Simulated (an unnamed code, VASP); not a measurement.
# CaSe: VASP beside the unnamed code

Aim: how closely do two programs agree when they are given the same cell, functional and k mesh?

Main program and level: unnamed code; plane waves, with VASP 6.6.1 beside it; single point at PBEsol.

The database entry behind the starting cell differs from later determinations by our own check (0.1 to 0.3 % short, probably kX units), so it need not match the best structure at ambient conditions.

## 1. The structure

It takes space group Fm-3m (No. 225, cubic). Conventional cell: a = 5.912 Å, b = 5.912 Å, c = 5.912 Å, α = 90.00°, β = 90.00°, γ = 90.00°. Se has 6 Ca at 2.96 Å nearest. Nearest to Ca lie 6 Se at 2.96 Å. Farther neighbours and most contacts between anions are not listed.

Structure file:

```xyz
2
Lattice="0.0000 2.9560 2.9560 2.9560 0.0000 2.9560 2.9560 2.9560 0.0000" Properties=species:S:1:pos:R:3 pbc="T T T"
Se    2.9560    2.9560    2.9560
Ca    0.0000    0.0000    0.0000
```

## 2. VASP: single point, PBEsol

With cell and atoms fixed, the geometry can't cause a difference; cores, projectors, grids and the points listed under the comparison can.

Lines of VASP's logs that name or quote its potential files are left out.

Input file INCAR:

```
SYSTEM = CaSe
PREC = Accurate
ENCUT = 400
EDIFF = 1E-05
NELM = 100
ISMEAR = 0
SIGMA = 0.05
LREAL = .FALSE.
ALGO = Normal
GGA = PS
NBANDS = 14
LORBIT = 11
LWAVE = .FALSE.
LCHARG = .FALSE.
KPAR = 4
```

Input file POSCAR:

```
CaSe
1.0
    0.0000000000      2.9560000000      2.9560000000
    2.9560000000      0.0000000000      2.9560000000
    2.9560000000      2.9560000000      0.0000000000
Se Ca
1 1
Direct
    0.5000000000      0.5000000000      0.5000000000
    0.0000000000      0.0000000000      0.0000000000
```

Input file KPOINTS:

```
Automatic mesh
0
Gamma
6 6 6
0 0 0
```

The projector-augmented-wave data sets are Se and Ca_sv (PBE family, release 64).

The run is started by

```sh
mpirun -np 4 vasp_std
```

Numbers of over 12 decimals in the logs are rounded to 6 here.

Output:

```text
[banner, memory and clock lines left out]
running    4 mpi-ranks, on    1 nodes
 distrk:  each k-point on    1 cores,    4 groups
 distr:  one band on    1 cores,    1 groups

 POSCAR found type information on POSCAR SeCa
 POSCAR found :  2 types and       2 ions
|                                                                             |
|               ----> ADVICE to this user running VASP <----                  |
|                                                                             |
|     You enforced a specific xc type in the INCAR file but a different       |
|     [... a line on the potential file left out ...]
|     I HOPE YOU KNOW WHAT YOU ARE DOING!                                     |
|                                                                             |

 LDA part: xc-table for (Slater+PW92), standard interpolation
 POSCAR, INCAR and KPOINTS ok, starting setup
 FFT: planning ... GRIDC
 FFT: planning ... GRID_SOFT
 FFT: planning ... GRID
 WAVECAR not read
 entering main loop
       N       E                     dE             d eps       ncg     rms          rms(c)
DAV:   1     0.915764432948E+02    0.91576E+02   -0.64939E+03   448   0.856E+02
DAV:   2    -0.623912205135E+01   -0.97816E+02   -0.93675E+02   562   0.232E+02
DAV:   3    -0.100230574561E+02   -0.37839E+01   -0.37475E+01   616   0.437E+01
DAV:   4    -0.102188283158E+02   -0.19577E+00   -0.19566E+00   620   0.810E+00
DAV:   5    -0.102202785005E+02   -0.14502E-02   -0.14501E-02   576   0.781E-01    0.429E+00
DAV:   6    -0.100839141182E+02    0.13636E+00   -0.20506E-01   538   0.243E+00    0.252E+00
DAV:   7    -0.100684737997E+02    0.15440E-01   -0.92199E-02   608   0.194E+00    0.725E-01
DAV:   8    -0.100690608711E+02   -0.58707E-03   -0.90924E-03   520   0.766E-01    0.768E-02
DAV:   9    -0.100691370817E+02   -0.76211E-04   -0.53943E-04   568   0.221E-01    0.547E-02
DAV:  10    -0.100691852482E+02   -0.48167E-04   -0.83944E-05   548   0.618E-02    0.144E-02
DAV:  11    -0.100691878581E+02   -0.26099E-05   -0.29762E-05   520   0.535E-02
   1 F= -.10069188E+02 E0= -.10069188E+02  d E =-.574940E-14
```

From OUTCAR (step 2):

```text
ion  position               nearest neighbor table
   1  0.500  0.500  0.500-   2 2.96   2 2.96   2 2.96   2 2.96   2 2.96   2 2.96
   2  0.000  0.000  0.000-   1 2.96   1 2.96   1 2.96   1 2.96   1 2.96   1 2.96

  LATTYP: Found a face centered cubic cell.
 ALAT       =     5.9120000000

 Subroutine GETGRP returns: Found 48 space group operations
 (whereof 48 operations were pure point group operations)

The static configuration has the point symmetry O_h .

 Found     16 irreducible k-points:

   k-points           NKPTS =     16   k-points in BZ     NKDIM =     16   number of bands    NBANDS=     14

   dimension x,y,z NGX =    28 NGY =   28 NGZ =   28
   dimension x,y,z NGXF=    56 NGYF=   56 NGZF=   56

   ENCUT  =  400.0 eV  29.40 Ry    5.42 a.u.   6.82  6.82  6.82*2*pi/ulx,y,z

   NELECT =      16.0000    total number of electrons

 k-points in reciprocal lattice and weights: Automatic mesh
   0.00000000  0.00000000  0.00000000       0.005
   0.16666667  0.00000000  0.00000000       0.037
   0.33333333  0.00000000  0.00000000       0.037
   0.50000000  0.00000000  0.00000000       0.019
   0.16666667  0.16666667  0.00000000       0.028
   0.33333333  0.16666667  0.00000000       0.111
   0.50000000  0.16666667  0.00000000       0.111
  -0.33333333  0.16666667  0.00000000       0.111
  -0.16666667  0.16666667  0.00000000       0.056
[...]
-0.33333333  0.33333333  0.16666667       0.111
  -0.33333333  0.50000000  0.16666667       0.056

 average (electrostatic) potential at core
       1 -54.0927       2 -45.9805

 E-fermi :   2.6042

 k-point     1 :       0.0000    0.0000    0.0000
  band No.  band energies     occupation
    ...
      4     -18.2556      2.00000
      5      -9.4762      2.00000
      6       2.3545      2.00000
      7       2.3545      2.00000
      8       2.3545      2.00000
      9       5.5451      0.00000
     10       6.0023      0.00000
     11       6.0023      0.00000
     12       6.0023      0.00000
     13       6.6057      0.00000
    ...

 k-point     2 :       0.1667    0.0000    0.0000
  band No.  band energies     occupation
    ...
      4     -18.2576      2.00000
      5      -9.3129      2.00000
      6       1.1370      2.00000
      7       1.9577      2.00000
      8       1.9577      2.00000
      9       5.8922      0.00000
     10       6.3660      0.00000
     11       6.3660      0.00000
     12       7.0694      0.00000
     13       7.3095      0.00000
    ...

 k-point     3 :       0.3333    0.0000    0.0000
  band No.  band energies     occupation
    ...
      4     -18.2617      2.00000
      5      -8.9592      2.00000
      6      -0.3798      2.00000
      7       1.3727      2.00000
      8       1.3727      2.00000
      9       6.1935      0.00000
     10       7.2045      0.00000
     11       7.2045      0.00000
     12       8.3852      0.00000
     13       8.7781      0.00000
    ...

  Total       -0.2906609     -0.2906609     -0.2906609      0.0000000     -0.0000000      0.0000000
  in kB       -9.0147550     -9.0147550     -9.0147550      0.0000000     -0.0000000      0.0000000
  external PRESSURE =      -9.0147550 kB  Pullay stress =       0.0000000 kB

  energy-cutoff  :      400.00
  volume of cell :       51.66
      direct lattice vectors                 reciprocal lattice vectors
     0.000000000  2.956000000  2.956000000    -0.169147497  0.169147497  0.169147497
     2.956000000  0.000000000  2.956000000     0.169147497 -0.169147497  0.169147497
     2.956000000  2.956000000  0.000000000     0.169147497  0.169147497 -0.169147497

 POSITION                                       TOTAL-FORCE (eV/Angst)
 -----------------------------------------------------------------------------------
      2.95600      2.95600      2.95600         0.000000      0.000000      0.000000
      0.00000      0.00000      0.00000        -0.000000     -0.000000     -0.000000
 -----------------------------------------------------------------------------------
    total drift:                                0.000000      0.000000      0.000000

  FREE ENERGIE OF THE ION-ELECTRON SYSTEM (eV)
  ---------------------------------------------------
  free  energy   TOTEN  =       -10.0691878581 eV

  energy  without entropy=      -10.0691878581  energy(sigma->0) =      -10.06918786

 total charge
# of ion       s       p       d       tot
------------------------------------------
    1        1.432   2.478   0.005   3.915
    2        2.033   5.850   0.242   8.125
--------------------------------------------------
tot          3.465   8.328   0.248  12.041

[... 3 further parts left out ...]
```

The run ends at a pressure of -0.90 GPa.

## 3. The unnamed code: single point, PBEsol

The unnamed code runs on its default PAW (the set named soft_2) files.

The same cell, functional, mesh and smearing now go to the unnamed code, which takes its cutoff from its data sets.

Input file input.yaml:

```yaml
crystal:
  lattice:
    - [0.0, 2.956, 2.956]
    - [2.956, 0.0, 2.956]
    - [2.956, 2.956, 0.0]
  atoms:
    - { symbol: Se, position: [0.5, 0.5, 0.5] }
    - { symbol: Ca, position: [0.0, 0.0, 0.0] }
hamiltonian:
  xc: pbesol
  pseudopotentials: { kind: paw }
kpoints:
  mp_grid: { grid: [6, 6, 6] }
scf:
  occupations: { method: gaussian, width: 0.05 }
  n_extra_bands: 4
output:
  forces: true
  stress: true
  eigenvalues: true
```

The run is started by

```sh
dft run input.yaml --threads 2 --pin off --max-ram 4608MiB --backend cpu --events-out ev --progress --plain --runs-dir out
```

Output:

```text
scf.n_extra_bands = 4 over 13 filled bands (N_el = 26.0): the run solves 17 bands
Engine: dft, aarch64-unknown-linux-gnu
Pseudopotentials: kind: paw
Pseudopotential: Se, paw, valence charge 16, recommended cutoff 420 eV (normal), Se.paw
Pseudopotential: Ca, paw, valence charge 10, recommended cutoff 420 eV (normal), Ca.paw
Functional definition: PBEsol
  exchange = pbesol_x
  correlation = pbesol_c
Crystal: 2 atoms, lattice volume = 51.659 Å³
Basis set: ecut = 420 eV, 965 PW (Γ), exchange–correlation on 60×60×60 points (8 copies of the dense FFT grid, shifted against one another)
Bands: 17, of which v1, the nominal top of the filled ones, is band 13 counted from 1 (12 counted from 0)
Symmetry: 48 space group operations
Space group: Fm-3m (ITA 225), of the structure as read, at distance tolerance 3.7e-5 Å
k-points: 16 of 216
Non-local potential: Se, projectors of the file, l = 0: 2, l = 1: 2, l = 2: 3, l = 3: 1
Non-local potential: Ca, projectors of the file, l = 0: 3, l = 1: 2, l = 2: 2
PAW form: soft (Blöchl's): semilocal exchange-correlation on the pseudo side does not see the compensation charge
PAW frozen core: Se, regenerated for the run's functional, and the local potential with it (the file was generated under x = pbe(κ = 0.804, μ = 0.219515), c = pbe(β = 0.066725))
PAW frozen core: Ca, regenerated for the run's functional, and the local potential with it (the file was generated under x = pbe(κ = 0.804, μ = 0.219515), c = pbe(β = 0.066725))
PAW one-centre angular grid: Se, 590 points (default); XC on 64 Gauss nodes
PAW one-centre angular grid: Ca, 110 points (default); XC on 64 Gauss nodes
Initial density: superposition of atomic densities (neutral atoms: chi_scale 0, normalization atom), corrected by the library's trained network
Initial wavefunctions: pseudopotential atomic-orbital guess
Functional: x = pbesol(κ = 0.804, μ = 0.123457), c = pbesol(β = 0.046)
SCF iter   1: F=—  HF=-7222.036914 eV  |F-HF|=—  |Δ(HF+E_count)|=         —  Δρ=2.79e-3  dr2=5.39e-3  ethr=1.77e-3  ⟨swp⟩=6.4  Hψ=1520  notcnv=0
preconditioner: auto → none  [insulator: Δε(μ)=1.895 eV  Ē_g=8.875 eV  σ=0.050 eV  W_gap=1.00  n_scr=14 (ndim 8)  ℏωp=14.6 eV  f_vac=0.000  D(μ)=0.00/eV (n_scr^D=0)  ε∞_Penn≈3.7]
SCF iter   2: F=—  HF=-7222.034964 eV  |F-HF|=—  |Δ(HF+E_count)|=   1.95e-3  Δρ=1.00e-3  dr2=3.34e-4  ethr=2.07e-5  ⟨swp⟩=2.2  Hψ=566  notcnv=0
SCF iter   3: F=—  HF=-7222.034992 eV  |F-HF|=—  |Δ(HF+E_count)|=   2.81e-5  Δρ=3.61e-4  dr2=4.07e-5  ethr=1.29e-6  ⟨swp⟩=2.4  Hψ=404  notcnv=0
SCF iter   4: F=—  HF=-7222.035004 eV  |F-HF|=—  |Δ(HF+E_count)|=   1.12e-5  Δρ=8.94e-5  dr2=2.84e-6  ethr=1.56e-7  ⟨swp⟩=2.1  Hψ=335  notcnv=0
SCF iter   5: F=—  HF=-7222.035004 eV  |F-HF|=—  |Δ(HF+E_count)|=   1.15e-7  Δρ=1.11e-5  dr2=1.10e-7  ethr=1.09e-8  ⟨swp⟩=2.6  Hψ=470  notcnv=0
SCF iter   6: F=-7222.035004 eV  HF=-7222.035003 eV  |F-HF|=1.08e-9  |Δ(HF+E_count)|=   2.44e-8  Δρ=2.79e-6  dr2=2.04e-9  ethr=3.85e-10  ⟨swp⟩=4.8  Hψ=1006  notcnv=0
SCF 1 converged in 6 iterations: F = -7222.035004 eV  dr2 = 2.04e-9
  greatest PAW one-centre occupation: 1.000 electrons in one spin orbital (limit 2), on the Se atom at site 0 (counted from 0), in its partial waves of l = 2
SCF converged after 6 iterations
Free energy (F): -7222.035004 eV
Harris-Foulkes:  -7222.035003 eV  (|F-HF|=1.08e-9)
Internal energy: -7222.035004 eV  (E = F + TS)
E sigma→0 (E₀):  -7222.035004 eV
Fermi energy:    7.956602 eV
--- Per-component energies (eV) ---
  E_band       = -513.010125
  E_kinetic    = 398.024568
  E_local      = -3204.344618  (includes V_loc(G=0)·N_el)
  E_nonlocal   = -529.153505
  E_hartree    = 1469.260216
  E_xc         = -240.483848
  E_vxc        = -270.181936  (∫ρ·V_xc dr)
  E_paw        = -2704.030112  (= ΣΔE_a)
  E_vpaw       = 154.123823  (= ΣTr[D̂ρ^β])
  E_aug_tail   = -0.000595  (compensation charges beyond the density's cutoff)
  E_ewald      = -2412.434353
  E_core_change = 1.127245  (= ΣΔE_core)
  E_smearing   = -0.000000  (= −TS)
  E_closure    = 0.000000  (closes the sum)
  Σ components = -7222.035004   (vs F -7222.035004, Δ=0.00e0)
--- Forces (eV/Å), atoms counted from 1 ---
  atom   1  Se     0.00000000    -0.00000000     0.00000000
  atom   2  Ca    -0.00000000    -0.00000000    -0.00000000
  max |Σ_I F_I| component: 2.67e-29 eV/Å
--- Stress (GPa, compression-positive) ---
       -1.094091       0.000000       0.000000
       -0.000000      -1.094091      -0.000000
        0.000000      -0.000000      -1.094091
  P = ⅓ Tr σ = -1.0941 GPa (-10.941 kbar)
--- Band table (eV; the first three rows and the last of 16) ---
  k-point 0: bands = [... 9 lower, -4.8410, 6.9893, 6.9893, 6.9893, 10.1823, 10.6454, 10.6454, 10.6454]
  k-point 1: bands = [... 9 lower, -4.6789, 5.7751, 6.5954, 6.5954, 10.5333, 11.0077, 11.0077, 11.7060]
  k-point 2: bands = [... 9 lower, -4.3279, 4.2622, 6.0138, 6.0138, 10.8332, 11.8434, 11.8434, 13.0204]
  k-point 15: bands = [... 9 lower, -4.1882, 4.6699, 5.3826, 5.4579, 10.2408, 12.1347, 12.3141, 12.7933]
```

The job ended after 0.54 s (2 threads of Arm Neoverse V2, shared host; peak memory 0.29 GiB; 0.94 s of CPU time).

In the SCF lines HF is the Harris–Foulkes energy and dr2 the Hartree energy of the density residual, in eV; the loop may stop once dr2 is under the threshold and the program's other checks hold. Hψ counts applications of the Hamiltonian.

The run ends at a pressure of -1.09 GPa.

## 4. Comparison

Known differences besides the potentials themselves: the data sets hold 26 valence electrons in the unnamed code (default PAW (the set named soft_2) files) and 16 in VASP; the cutoff is 420 eV in the unnamed code and 400 eV in VASP; the unnamed code makes its cores anew for this functional, VASP keeps those of its PBE data sets; VASP leaves aspherical gradient terms in its spheres out (LASPH is not set), the unnamed code keeps them. Total energies have different zeros and are not compared.

Both answers:

```csv
quantity,unnamed code,VASP,difference
pressure (GPa),-1.09,-0.90,-0.19
gap on the k mesh (eV),1.935,1.923,+0.012
```

A gap on the mesh is an upper bound, since the band edges may lie between its points.

## 5. Summary of results

| Item | Value |
| --- | --- |
| difference in gap on the k mesh (single point, PBEsol) | 0.012 eV |

The difference in gap on the k mesh is 0.012 eV (single point, PBEsol), within the 0.08 eV picked in this series as the mark of a large difference. Such differences can come from data sets, numerical settings and the points named under the comparisons, not from the functional's error against experiment.

[Lines on the potential files, build, host, timing and source positions are cut from VASP's logs without a mark.]

[Logs are printed without paths, hosts, clocks, repeated set-up lines and the standing remarks that a program may print on its own settings, such as how far it seeks lower states.]

[Hosts, paths, dates, database ids (printed as entryN), source tags and the programs' standing remarks are cut or masked in the printed files.]
